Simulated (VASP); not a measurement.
# LiMg (R-3m) in VASP: a series of runs

Runs on LiMg. Level: PBEsol. Tasks: single point.

Program: VASP 6.6.1. These are calculated values, not measurements. Logs are shortened: lines on timing, memory, paths and dates and some standing lists are left out, and cuts for length are marked.

**1. The cell of the first run**

It takes space group R-3m (No. 166, trigonal). Conventional cell: a = 3.330 Å, b = 3.330 Å, c = 13.136 Å, α = 90.00°, β = 90.00°, γ = 120.00°. Within 3.8 Å of Li (site symmetry -3m) lie 6 Mg at 2.91 Å and 6 Li at 3.33 Å. Mg (site symmetry -3m) has 6 Li at 2.91 Å and 6 Mg at 3.33 Å within 3.8 Å.

**2. Single point, PBEsol**

INCAR

```
SYSTEM = LiMg
PREC = Accurate ; ENCUT = 520
EDIFF = 1E-6 ; ISMEAR = 0
SIGMA = 0.15 ; LREAL = .False.
LASPH = .True. ; NELM = 100
ALGO = Fast ; ISIF = 2
LWAVE = .False. ; LCHARG = .False.
GGA = PS ; NBANDS = 10
```

KPOINTS

```
Automatic mesh
0
Gamma
  21 21 21
  0 0 0
```

POSCAR

```
LiMg
1.0
    1.6651097992      0.9613515908      4.3787179612
   -1.6651097992      0.9613515908      4.3787179612
    0.0000000000     -1.9227031816      4.3787179612
Li Mg
1 1
Direct
    0.0000000000      0.0000000000      0.0000000000
    0.5000000000      0.5000000000      0.5000000000
```

Potentials or basis: VASP PAW PBE potentials, release 64 (Li_sv, Mg).

The run is started by

```
$ cat potpaw_PBE.64/Li_sv/POTCAR potpaw_PBE.64/Mg/POTCAR > POTCAR
$ mpirun -np 1 vasp_std > vasp.out
```

OUTCAR:

```text
SYSTEM = LiMg
   PREC = Accurate
   ENCUT = 520
   EDIFF = 1E-6
   ISMEAR = 0
   LREAL = .False.
   LASPH = .True.
   NELM = 100
   ISIF = 2
   GGA = PS

 ion  position               nearest neighbor table
   1  0.000  0.000  0.000-   2 2.91   2 2.91   2 2.91   2 2.91   2 2.91   2 2.91
   2  0.500  0.500  0.500-   1 2.91   1 2.91   1 2.91   1 2.91   1 2.91   1 2.91

  LATTYP: Found a trigonal (rhomboedric) cell.
 ALAT       =     4.7822545424
 COS(alpha) =     0.7575342655

  Lattice vectors:

 A1 = (   1.6651097992,   0.9613515908,   4.3787179612)
 A2 = (  -1.6651097992,   0.9613515908,   4.3787179612)
 A3 = (   0.0000000000,  -1.9227031816,   4.3787179612)

Analysis of symmetry for initial positions (statically):
=====================================================================
 Subroutine PRICEL returns:
 Original cell was already a primitive cell.

 Routine SETGRP: Setting up the symmetry group for a
 trigonal (rhombohedral) supercell.

 Subroutine GETGRP returns: Found 12 space group operations
 (whereof 12 operations were pure point group operations)
 out of a pool of 12 trial point group operations.

The static configuration has the point symmetry D_3d.

Analysis of symmetry for dynamics (positions and initial velocities):
=====================================================================
 Subroutine PRICEL returns:
 Original cell was already a primitive cell.

 Routine SETGRP: Setting up the symmetry group for a
 trigonal (rhombohedral) supercell.

 Subroutine GETGRP returns: Found 12 space group operations
 (whereof 12 operations were pure point group operations)
 out of a pool of 12 trial point group operations.

The dynamic configuration has the point symmetry D_3d.

 Subroutine INISYM returns: Found 12 space group operations
 (whereof 12 operations are pure point group operations),
 and found     1 'primitive' translations

----------------------------------------------------------------------------------------

                                     Primitive cell

  volume of cell :      42.0556

  direct lattice vectors                    reciprocal lattice vectors
     1.665109799  0.961351591  4.378717961     0.300280498  0.173367026  0.076125783
    -1.665109799  0.961351591  4.378717961    -0.300280498  0.173367026  0.076125783
     0.000000000 -1.922703182  4.378717961     0.000000000 -0.346734053  0.076125783

  length of vectors
     4.782254542  4.782254542  4.782254542     0.354992448  0.354992448  0.354992448

  position of ions in fractional coordinates (direct lattice)
     0.000000000  0.000000000  0.000000000
     0.500000000  0.500000000  0.500000000

  ion indices of the primitive-cell ions
   primitive index   ion index
                 1           1
                 2           2

----------------------------------------------------------------------------------------

 KPOINTS: Automatic mesh

Automatic generation of k-mesh.
 Grid dimensions read from file:
 generate k-points for:   21   21   21

 Generating k-lattice:

  Cartesian coordinates                     Fractional coordinates (reciprocal lattice)
     0.014299071  0.008255573  0.003625037     0.047619048 -0.000000000  0.000000000
    -0.014299071  0.008255573  0.003625037    -0.000000000  0.047619048  0.000000000
     0.000000000 -0.016511145  0.003625037     0.000000000  0.000000000  0.047619048

  Length of vectors
     0.016904402  0.016904402  0.016904402

  Shift w.r.t. Gamma in fractional coordinates (k-lattice)
     0.000000000  0.000000000  0.000000000

 Subroutine IBZKPT returns following result:
 ===========================================

 Found    891 irreducible k-points:

 Following reciprocal coordinates:
            Coordinates               Weight
  0.000000  0.000000  0.000000      1.000000
  0.047619  0.000000  0.000000      6.000000
  0.095238  0.000000  0.000000      6.000000
  0.142857  0.000000 -0.000000      6.000000
  0.190476  0.000000  0.000000      6.000000
  0.238095  0.000000  0.000000      6.000000
[... 16 lines left out ...]
 -0.428571  0.047619  0.000000     12.000000
 -0.380952  0.047619  0.000000     12.000000
 [... further k-points ...]
   k-points           NKPTS =    891   k-points in BZ     NKDIM =    891   number of bands    NBANDS=     10
   number of dos      NEDOS =    301   number of ions     NIONS =      2
   total plane-waves  NPLWV =  46656
   dimension x,y,z NGX =    36 NGY =   36 NGZ =   36
   dimension x,y,z NGXF=    72 NGYF=   72 NGZF=   72
   ions per type =               1   1
   NGX,Y,Z   is equivalent  to a cutoff of  12.51, 12.51, 12.51 a.u.
   NGXF,Y,Z  is equivalent  to a cutoff of  25.03, 25.03, 25.03 a.u.
 SYSTEM =  LiMg
   PREC   = accura    normal or accurate (medium, high low for compatibility)
   ISTART =      0    job   : 0-new  1-cont  2-samecut
   ICHARG =      2    charge: 1-file 2-atom 10-const
   ISPIN  =      1    spin polarized calculation?
   LNONCOLLINEAR =      F non collinear calculations
   LSORBIT =      F    spin-orbit coupling
   LASPH  =      T    aspherical Exc in radial PAW
   ENCUT  =  520.0 eV  38.22 Ry    6.18 a.u.   8.89  8.89  8.89*2*pi/ulx,y,z
   NELM   =    100;   NELMIN=  2; NELMDL= -5     # of ELM steps
   EDIFF  = 0.1E-05   stopping-criterion for ELM
   LREAL  =      F    real-space projection
   EDIFFG = 0.1E-04   stopping-criterion for IOM
   NSW    =      0    number of steps for IOM
   IBRION =     -1    ionic relax: 0-MD 1-quasi-New 2-CG
   NFREE  =      0    steps in history (QN), initial steepest desc. (CG)
   ISIF   =      2    stress and relaxation
   ISYM   =      2    0-nonsym 1-usesym 2-fastsym
   POTIM  = 0.5000    time-step for ionic-motion
   TEBEG  =    0.0;   TEEND  =   0.0 temperature during run
   PSTRESS=    0.0 pullay stress
   NELECT =       5.0000    total number of electrons
   NUPDOWN=      -1.0000    fix difference up-down
   EMIN   =  10.00;   EMAX   =-10.00  energy-range for DOS
   EFERMI =   0.00;   METHOD = LEGACY
   ISMEAR =     0;   SIGMA  =   0.15  broadening in eV -4-tet -1-fermi 0-gaus
   EFERMI_NEDOS =   21; number of points for ismear=-14 and -15
   IALGO  =     68    algorithm
   IMIX   =      4    mixing-type and parameters
     AMIX     =   0.40;   BMIX     =  1.00
     AMIX_MAG =   1.60;   BMIX_MAG =  1.00
  volume/ion in A,a.u.               =      21.03       141.90
  Fermi-wavevector in a.u.,A,eV,Ry     =   0.804990  1.521210  8.816692  0.648009
  Thomas-Fermi vector in A             =   1.913150
   LORBIT       =      0    0 simple, 1 ext, 2 COOP (PROOUT), +10 PAW based schemes
   GGA     = PS    functional components
   LHFCALC =     F    Hartree Fock is set to
   AEXX    =    0.0000 exact exchange contribution
   IVDW    =     0    specifies the selected vdW correction
   LEPSILON=     F    determine dielectric tensor
   LRPA    =     F    only Hartree local field effects (RPA)
 non-spin polarized calculation
 RMM-DIIS sequential band-by-band and
 Gauss-broadening in eV      SIGMA  =   0.15
  energy-cutoff  :      520.00
  volume of cell :       42.06
 maximum number of plane-waves:      1145
   NGX = 17   NGY = 17   NGZ = 17

 number of electron       4.9999999 magnetization

 Free energy of the ion-electron system (eV)
  ---------------------------------------------------
  ext. energy  EPLUGINS =         0.00000000
  ---------------------------------------------------
  free energy    TOTEN  =        -3.61635253 eV

  energy without entropy =       -3.60723812  energy(sigma->0) =       -3.61179532

 E-fermi :   1.7340     XC(G=0):  -7.9349

 val. band max:        1.7294566361   @ k =  -0.3810   0.3333   0.1429
 cond. band min:       1.7349570337   @ k =   0.3810   0.2857   0.0476
 fundamental gap:      0.0055003976
 Fermi energy:         1.7340093843

 k-point     1 :       0.0000    0.0000    0.0000
  band No.  band energies     occupation
      1     -44.0526      2.00000
      2      -3.9056      2.00000
      3       2.2833      0.00000
      4       4.6061      0.00000
      5      11.7659      0.00000
      6      11.7659      0.00000
      7      12.8806      0.00000
      8      12.8806      0.00000
      9      14.5742      0.00000
     10      15.1129      0.00000

 k-point     2 :       0.0476    0.0000    0.0000
  band No.  band energies     occupation
      1     -44.0525      2.00000
      2      -3.8663      2.00000
      3       2.3030      0.00000
      4       4.6463      0.00000
      5      11.2410      0.00000
      6      11.5148      0.00000
      7      12.6430      0.00000
      8      13.0214      0.00000
      9      14.2666      0.00000
     10      14.5319      0.00000

 k-point     3 :       0.0952    0.0000    0.0000
  band No.  band energies     occupation
      1     -44.0522      2.00000
      2      -3.7483      2.00000
      3       2.3630      0.00000
      4       4.7614      0.00000
      5      10.1373      0.00000
      6      11.0581      0.00000
      7      12.1794      0.00000
      8      12.8455      0.00000
      9      13.3962      0.00000
     10      14.6381      0.00000

 k-point     4 :       0.1429    0.0000   -0.0000
  band No.  band energies     occupation
      1     -44.0516      2.00000
      2      -3.5520      2.00000
      3       2.4655      0.00000
      4       4.9285      0.00000
      5       8.9531      0.00000
      6      10.6026      0.00000
      7      11.3790      0.00000
      8      12.2952      0.00000
      9      12.8464      0.00000
     10      14.2938      0.00000
[... 222 lines left out ...]
 k-point    22 :      -0.4762    0.0476    0.0000
  band No.  band energies     occupation
      1     -44.0476      2.00000
      2       0.0736      2.00000
      3       0.7342      2.00000
      4       4.5387      0.00000
      5       5.7091      0.00000
      6       8.6503      0.00000
      7       8.9998      0.00000
      8       9.6611      0.00000
      9      11.3608      0.00000
     10      11.7471      0.00000

 k-point    23 :      -0.4286    0.0476    0.0000
  band No.  band energies     occupation
      1     -44.0477      2.00000
      2      -0.4618      2.00000
      3       1.3454      1.99975
      4       4.5141      0.00000
      5       5.7960      0.00000
      6       8.3879      0.00000
      7       9.1598      0.00000
      8       9.3127      0.00000
      9      11.7080      0.00000
     10      12.0752      0.00000

 k-point    24 :      -0.3810    0.0476    0.0000
  band No.  band energies     occupation
      1     -44.0480      2.00000
      2      -1.1182      2.00000
      3       2.1995      0.00001
      4       4.1840      0.00000
      5       6.3131      0.00000
      6       7.9753      0.00000
      7       9.0148      0.00000
      8       9.4704      0.00000
      9      11.8198      0.00000
     10      12.9738      0.00000

 [... further k-points ...]

------------------------ aborting loop because EDIFF is reached ----------------------------------------

  FORCE on cell =-STRESS in cart. coord.  units (eV):
  Direction    XX          YY          ZZ          XY          YZ          ZX
  --------------------------------------------------------------------------------------
  -------------------------------------------------------------------------------------
  Total       -0.5934984     -0.5934984      0.9884010      0.0000000      0.0000000      0.0000000
  in kB      -22.6103228    -22.6103228     37.6548037      0.0000000      0.0000000      0.0000000
  external PRESSURE =      -2.5219473 kB  Pullay stress =       0.0000000 kB

 VOLUME and BASIS-vectors are now :
 -----------------------------------------------------------------------------
  energy-cutoff  :      520.00
  volume of cell :       42.06
      direct lattice vectors                 reciprocal lattice vectors
     1.665109799  0.961351591  4.378717961     0.300280498  0.173367026  0.076125783
    -1.665109799  0.961351591  4.378717961    -0.300280498  0.173367026  0.076125783
     0.000000000 -1.922703182  4.378717961     0.000000000 -0.346734053  0.076125783

 POSITION                                       TOTAL-FORCE (eV/Angst)
 -----------------------------------------------------------------------------------
      0.00000      0.00000      0.00000         0.000000      0.000000      0.000000
      0.00000      0.00000      6.56808        -0.000000     -0.000000     -0.000000
 -----------------------------------------------------------------------------------
    total drift:                                0.000000      0.000000     -0.000000

  FREE ENERGIE OF THE ION-ELECTRON SYSTEM (eV)
  ---------------------------------------------------
  free  energy   TOTEN  =        -3.6163525254 eV

  energy  without entropy=       -3.6072381188  energy(sigma->0) =       -3.61179532
```

Wall time 9 min (1 thread of Intel Xeon Platinum 8488C (Sapphire Rapids), shared host); peak memory 0.53 GiB.

Results:

| Item | Value |
| --- | --- |
| Free energy | -3.6164 eV |
| Band gap on the k mesh | zero (an odd number of electrons rules out a gap without spin polarisation) |

Caveat: the cutoff is under 1.25 times the usual one of these potentials, so pressure, stress and relaxed cells hold a basis-set (Pulay) error; the PAW data sets were made with another functional, which shifts forces and pressure a little.

**3. Single point, PBEsol**

INCAR

```
ALGO     = Fast           # electronic algorithm
EDIFF    = 1E-6           # SCF threshold, eV
ENCUT    = 520            # plane-wave cutoff, eV
GGA      = PS             # functional
ISIF     = 2              # what is computed and relaxed
ISMEAR   = 0              # smearing method
LASPH    = T              # aspherical terms in the spheres
LCHARG   = T              # write CHGCAR
LELF     = T              # ELF
LREAL    = F              # projectors in reciprocal space
LVHAR    = T            
LWAVE    = F              # write WAVECAR
NBANDS   = 10             # bands
NELM     = 60             # most SCF steps
PREC     = Accurate       # precision mode
SIGMA    = 0.15           # smearing width, eV
```

KPOINTS

```
k-points
0
Gamma
  21 21 21
```

POSCAR

```
LiMg
1.0
    1.4163103261      0.8177071480      6.0522363951
   -1.4163103261      0.8177071480      6.0522363951
    0.0000000000     -1.6354142961      6.0522363951
Li Mg
1 1
Direct
    0.0000000000      0.0000000000      0.0000000000
    0.5000000000      0.5000000000      0.5000000000
```

Potentials or basis: VASP PAW PBE potentials, release 64 (Li_sv, Mg).

The run is started by

```
$ cat potpaw_PBE.64/Li_sv/POTCAR potpaw_PBE.64/Mg/POTCAR > POTCAR
$ mpirun -np 1 vasp_std > vasp.out
```

Wall time 23 min (1 thread of Intel Xeon Platinum 8488C (Sapphire Rapids), shared host); peak memory 0.64 GiB.

The run converged. Its results:

| Property | Result |
| --- | --- |
| Free energy | -3.3492 eV |
| Band gap on the k mesh | zero (an odd number of electrons rules out a gap without spin polarisation) |

Levels at points of the mesh, in eV from the Fermi level:
```csv
k point,band 1,band 2,band 3,band 4,band 5,band 6
"(0.00, 0.00, 0.00)",-46.18,-6.03,-1.98,-0.86,8.56,10.03
```

Caveat: the cutoff is under 1.25 times the usual one of these potentials, so pressure, stress and relaxed cells hold a basis-set (Pulay) error; the PAW data sets were made with another functional, which shifts forces and pressure a little.
